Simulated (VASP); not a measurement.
# ZrIn (P4/mmm) in VASP: single point with LDA

Aim: the single point of ZrIn with LDA.

Everything below comes from runs of VASP 6.6.1. Logs are shortened: lines on timing, memory, paths and dates and some standing lists are left out, and cuts for length are marked.

**1. The cell of the first run**

It takes space group P4/mmm (No. 123, tetragonal). The conventional cell has a = 3.279 Å, b = 3.279 Å, c = 4.250 Å, α = 90.00°, β = 90.00°, γ = 90.00°. Zr (site symmetry 4/mmm) is surrounded by 8 In at 3.15 Å and 4 Zr at 3.28 Å. In (site symmetry 4/mmm) has 8 Zr at 3.15 Å and 4 In at 3.28 Å as nearest neighbours.

The cell comes from a database or a generator and needn't be the stable form of this composition.

**2. Single point, LDA (functional LDA, strained and moved within the space group)**

INCAR reads:

```
PREC = Accurate
ENCUT = 520
EDIFF = 1E-6
ISMEAR = 0
SIGMA = 0.1
LREAL = F
LASPH = T
NELM = 100
ALGO = Normal
ISIF = 2
LWAVE = F
LCHARG = F
NBANDS = 20
```

KPOINTS reads:

```
Automatic mesh
0
Gamma
  14 14 10
```

POSCAR reads:

```
ZrIn
1.0
    3.2792146009      0.0000000000      0.0000000000
    0.0000000000      3.2792146009      0.0000000000
    0.0000000000      0.0000000000      4.2497465790
Zr In
1 1
Direct
    0.0000000000      0.0000000000      0.0000000000
    0.5000000000      0.5000000000      0.5000000000
```

Potentials or basis: VASP PAW LDA potentials, release 64 (Zr_sv, In_d).

Command:

```sh
cat potpaw_LDA.64/Zr_sv/POTCAR potpaw_LDA.64/In_d/POTCAR > POTCAR
mpirun -np 1 vasp_std > vasp.out
```

OUTCAR:

```text
PREC = Accurate
   ENCUT = 520
   EDIFF = 1E-6
   ISMEAR = 0
   LREAL = F
   LASPH = T
   NELM = 100
   ISIF = 2

 ion  position               nearest neighbor table
   1  0.000  0.000  0.000-   2 3.15   2 3.15   2 3.15   2 3.15   2 3.15   2 3.15   2 3.15   2 3.15

   2  0.500  0.500  0.500-   1 3.15   1 3.15   1 3.15   1 3.15   1 3.15   1 3.15   1 3.15   1 3.15

  LATTYP: Found a simple tetragonal cell.
 ALAT       =     3.2792146009
 C/A-ratio  =     1.2959647648

  Lattice vectors:

 A1 = (   3.2792146009,   0.0000000000,   0.0000000000)
 A2 = (   0.0000000000,   3.2792146009,   0.0000000000)
 A3 = (   0.0000000000,   0.0000000000,   4.2497465790)

Analysis of symmetry for initial positions (statically):
=====================================================================
 Subroutine PRICEL returns:
 Original cell was already a primitive cell.

 Routine SETGRP: Setting up the symmetry group for a
 simple tetragonal supercell.

 Subroutine GETGRP returns: Found 16 space group operations
 (whereof 16 operations were pure point group operations)
 out of a pool of 16 trial point group operations.

The static configuration has the point symmetry D_4h.

Analysis of symmetry for dynamics (positions and initial velocities):
=====================================================================
 Subroutine PRICEL returns:
 Original cell was already a primitive cell.

 Routine SETGRP: Setting up the symmetry group for a
 simple tetragonal supercell.

 Subroutine GETGRP returns: Found 16 space group operations
 (whereof 16 operations were pure point group operations)
 out of a pool of 16 trial point group operations.

The dynamic configuration has the point symmetry D_4h.

 Subroutine INISYM returns: Found 16 space group operations
 (whereof 16 operations are pure point group operations),
 and found     1 'primitive' translations

----------------------------------------------------------------------------------------

                                     Primitive cell

  volume of cell :      45.6986

  direct lattice vectors                    reciprocal lattice vectors
     3.279214601  0.000000000  0.000000000     0.304951070  0.000000000  0.000000000
     0.000000000  3.279214601  0.000000000     0.000000000  0.304951070  0.000000000
     0.000000000  0.000000000  4.249746579     0.000000000  0.000000000  0.235308149

  length of vectors
     3.279214601  3.279214601  4.249746579     0.304951070  0.304951070  0.235308149

  position of ions in fractional coordinates (direct lattice)
     0.000000000  0.000000000  0.000000000
     0.500000000  0.500000000  0.500000000

  ion indices of the primitive-cell ions
   primitive index   ion index
                 1           1
                 2           2

----------------------------------------------------------------------------------------

 KPOINTS: Automatic mesh

Automatic generation of k-mesh.
 Grid dimensions read from file:
 generate k-points for:   14   14   10

 Generating k-lattice:

  Cartesian coordinates                     Fractional coordinates (reciprocal lattice)
     0.021782219  0.000000000  0.000000000     0.071428571  0.000000000  0.000000000
     0.000000000  0.021782219  0.000000000     0.000000000  0.071428571  0.000000000
     0.000000000  0.000000000  0.023530815     0.000000000  0.000000000  0.100000000

  Length of vectors
     0.021782219  0.021782219  0.023530815

  Shift w.r.t. Gamma in fractional coordinates (k-lattice)
     0.000000000  0.000000000  0.000000000

 Subroutine IBZKPT returns following result:
 ===========================================

 Found    216 irreducible k-points:

 Following reciprocal coordinates:
            Coordinates               Weight
  0.000000  0.000000  0.000000      1.000000
  0.071429  0.000000  0.000000      4.000000
  0.142857  0.000000  0.000000      4.000000
  0.214286  0.000000  0.000000      4.000000
  0.285714  0.000000  0.000000      4.000000
  0.357143  0.000000  0.000000      4.000000
[... 16 lines left out ...]
  0.285714  0.214286  0.000000      8.000000
  0.357143  0.214286  0.000000      8.000000
 [... further k-points ...]
   k-points           NKPTS =    216   k-points in BZ     NKDIM =    216   number of bands    NBANDS=     20
   number of dos      NEDOS =    301   number of ions     NIONS =      2
   total plane-waves  NPLWV =  18432
   dimension x,y,z NGX =    24 NGY =   24 NGZ =   32
   dimension x,y,z NGXF=    48 NGYF=   48 NGZF=   64
   ions per type =               1   1
   NGX,Y,Z   is equivalent  to a cutoff of  12.17, 12.17, 12.52 a.u.
   NGXF,Y,Z  is equivalent  to a cutoff of  24.33, 24.33, 25.04 a.u.
 SYSTEM =  unknown system
   PREC   = accura    normal or accurate (medium, high low for compatibility)
   ISTART =      0    job   : 0-new  1-cont  2-samecut
   ICHARG =      2    charge: 1-file 2-atom 10-const
   ISPIN  =      1    spin polarized calculation?
   LNONCOLLINEAR =      F non collinear calculations
   LSORBIT =      F    spin-orbit coupling
   LASPH  =      T    aspherical Exc in radial PAW
   ENCUT  =  520.0 eV  38.22 Ry    6.18 a.u.   6.10  6.10  7.90*2*pi/ulx,y,z
   NELM   =    100;   NELMIN=  2; NELMDL= -5     # of ELM steps
   EDIFF  = 0.1E-05   stopping-criterion for ELM
   LREAL  =      F    real-space projection
   EDIFFG = 0.1E-04   stopping-criterion for IOM
   NSW    =      0    number of steps for IOM
   IBRION =     -1    ionic relax: 0-MD 1-quasi-New 2-CG
   NFREE  =      0    steps in history (QN), initial steepest desc. (CG)
   ISIF   =      2    stress and relaxation
   ISYM   =      2    0-nonsym 1-usesym 2-fastsym
   POTIM  = 0.5000    time-step for ionic-motion
   TEBEG  =    0.0;   TEEND  =   0.0 temperature during run
   PSTRESS=    0.0 pullay stress
   NELECT =      25.0000    total number of electrons
   NUPDOWN=      -1.0000    fix difference up-down
   EMIN   =  10.00;   EMAX   =-10.00  energy-range for DOS
   EFERMI =   0.00;   METHOD = LEGACY
   ISMEAR =     0;   SIGMA  =   0.10  broadening in eV -4-tet -1-fermi 0-gaus
   EFERMI_NEDOS =   21; number of points for ismear=-14 and -15
   IALGO  =     38    algorithm
   IMIX   =      4    mixing-type and parameters
     AMIX     =   0.40;   BMIX     =  1.00
     AMIX_MAG =   1.60;   BMIX_MAG =  1.00
  volume/ion in A,a.u.               =      22.85       154.19
  Fermi-wavevector in a.u.,A,eV,Ry     =   1.338918  2.530188 24.391178  1.792701
  Thomas-Fermi vector in A             =   2.467351
   LORBIT       =      0    0 simple, 1 ext, 2 COOP (PROOUT), +10 PAW based schemes
   GGA     = CA    functional components
   LHFCALC =     F    Hartree Fock is set to
   AEXX    =    0.0000 exact exchange contribution
   IVDW    =     0    specifies the selected vdW correction
   LEPSILON=     F    determine dielectric tensor
   LRPA    =     F    only Hartree local field effects (RPA)
 non-spin polarized calculation
 Gauss-broadening in eV      SIGMA  =   0.10
  energy-cutoff  :      520.00
  volume of cell :       45.70
 maximum number of plane-waves:      1252
   NGX = 13   NGY = 13   NGZ = 15

 number of electron      24.9999992 magnetization

 Free energy of the ion-electron system (eV)
  ---------------------------------------------------
  ext. energy  EPLUGINS =         0.00000000
  ---------------------------------------------------
  free energy    TOTEN  =       -13.20429736 eV

  energy without entropy =      -13.19645650  energy(sigma->0) =      -13.20037693

 E-fermi :   8.8103     XC(G=0): -11.3009

 val. band max:        8.8084918726   @ k =   0.5000   0.5000   0.3000
 cond. band min:       8.8387906869   @ k =   0.5000   0.5000   0.0000
 fundamental gap:      0.0302988142
 Fermi energy:         8.8103448007

 k-point     1 :       0.0000    0.0000    0.0000
  band No.  band energies     occupation
      1     -39.9373      2.00000
      2     -18.2242      2.00000
      3     -17.8468      2.00000
      4     -17.8468      2.00000
      5      -5.6293      2.00000
      6      -5.4420      2.00000
[... 12 lines left out ...]
     19      15.6856      0.00000
     20      20.1398      0.00000

 k-point     2 :       0.0714    0.0000    0.0000
  band No.  band energies     occupation
      1     -39.9355      2.00000
      2     -18.2220      2.00000
      3     -17.8689      2.00000
      4     -17.8450      2.00000
      5      -5.6168      2.00000
      6      -5.4345      2.00000
[... 12 lines left out ...]
     19      15.9934      0.00000
     20      20.1753      0.00000

 k-point     3 :       0.1429    0.0000    0.0000
  band No.  band energies     occupation
      1     -39.9305      2.00000
      2     -18.2158      2.00000
      3     -17.9303      2.00000
      4     -17.8398      2.00000
      5      -5.5852      2.00000
      6      -5.4098      2.00000
[... 12 lines left out ...]
     19      16.2388      0.00000
     20      19.7382      0.00000

 k-point     4 :       0.2143    0.0000    0.0000
  band No.  band energies     occupation
      1     -39.9232      2.00000
      2     -18.2069      2.00000
      3     -18.0179      2.00000
      4     -17.8324      2.00000
      5      -5.5496      2.00000
      6      -5.3643      2.00000
[... 12 lines left out ...]
     19      16.2369      0.00000
     20      19.0992      0.00000

 k-point     5 :       0.2857    0.0000    0.0000
  band No.  band energies     occupation
      1     -39.9151      2.00000
      2     -18.1970      2.00000
      3     -18.1136      2.00000
      4     -17.8242      2.00000
      5      -5.5218      2.00000
      6      -5.3621      2.00000
[... 12 lines left out ...]
     19      16.7458      0.00000
     20      18.5824      0.00000
[... 353 lines left out ...]
      6      -5.4155      2.00000
[... 12 lines left out ...]
     19      16.7346      0.00000
     20      16.7708      0.00000

 k-point    22 :       0.2143    0.2143    0.0000
  band No.  band energies     occupation
      1     -39.9092      2.00000
      2     -18.1888      2.00000
      3     -18.0063      2.00000
      4     -17.9930      2.00000
      5      -5.4197      2.00000
      6      -5.3523      2.00000
[... 12 lines left out ...]
     19      17.0602      0.00000
     20      20.3824      0.00000

 k-point    23 :       0.2857    0.2143    0.0000
  band No.  band energies     occupation
      1     -39.9013      2.00000
      2     -18.1784      2.00000
      3     -18.0936      2.00000
      4     -17.9887      2.00000
      5      -5.3840      2.00000
      6      -5.3738      2.00000
[... 12 lines left out ...]
     19      16.9406      0.00000
     20      19.4320      0.00000

 k-point    24 :       0.3571    0.2143    0.0000
  band No.  band energies     occupation
      1     -39.8940      2.00000
      2     -18.1764      2.00000
      3     -18.1689      2.00000
      4     -17.9795      2.00000
      5      -5.4128      2.00000
      6      -5.3980      2.00000
[... 12 lines left out ...]
     19      16.6279      0.00000
     20      18.5424      0.00000

 [... further k-points ...]

------------------------ aborting loop because EDIFF is reached ----------------------------------------

  FORCE on cell =-STRESS in cart. coord.  units (eV):
  Direction    XX          YY          ZZ          XY          YZ          ZX
  --------------------------------------------------------------------------------------
  -------------------------------------------------------------------------------------
  Total       -2.9188996     -2.9188996     -1.7905652      0.0000000     -0.0000000      0.0000000
  in kB     -102.3356686   -102.3356686    -62.7766306      0.0000000     -0.0000000      0.0000000
  external PRESSURE =     -89.1493226 kB  Pullay stress =       0.0000000 kB

 VOLUME and BASIS-vectors are now :
 -----------------------------------------------------------------------------
  energy-cutoff  :      520.00
  volume of cell :       45.70
      direct lattice vectors                 reciprocal lattice vectors
     3.279214601  0.000000000  0.000000000     0.304951070  0.000000000  0.000000000
     0.000000000  3.279214601  0.000000000     0.000000000  0.304951070  0.000000000
     0.000000000  0.000000000  4.249746579     0.000000000  0.000000000  0.235308149

 POSITION                                       TOTAL-FORCE (eV/Angst)
 -----------------------------------------------------------------------------------
      0.00000      0.00000      0.00000         0.000000      0.000000      0.000000
      1.63961      1.63961      2.12487         0.000000      0.000000      0.000000
 -----------------------------------------------------------------------------------
    total drift:                                0.000000      0.000000     -0.000000

  FREE ENERGIE OF THE ION-ELECTRON SYSTEM (eV)
  ---------------------------------------------------
  free  energy   TOTEN  =       -13.2042973605 eV

  energy  without entropy=      -13.1964565031  energy(sigma->0) =      -13.20037693
```

Run time: 1.8 min. Hardware: 1 thread of AMD EPYC 7R43 (Zen 3), shared host; peak memory 0.25 GiB.

Results:

- Free energy: -13.2043 eV
- Pressure: -8.9 GPa
- Band gap on the k mesh: none (metal or under the smearing width)

Stress tensor (GPa, compression positive):
```
-10.23   0.00   0.00
  0.00 -10.23   0.00
  0.00   0.00  -6.28
```
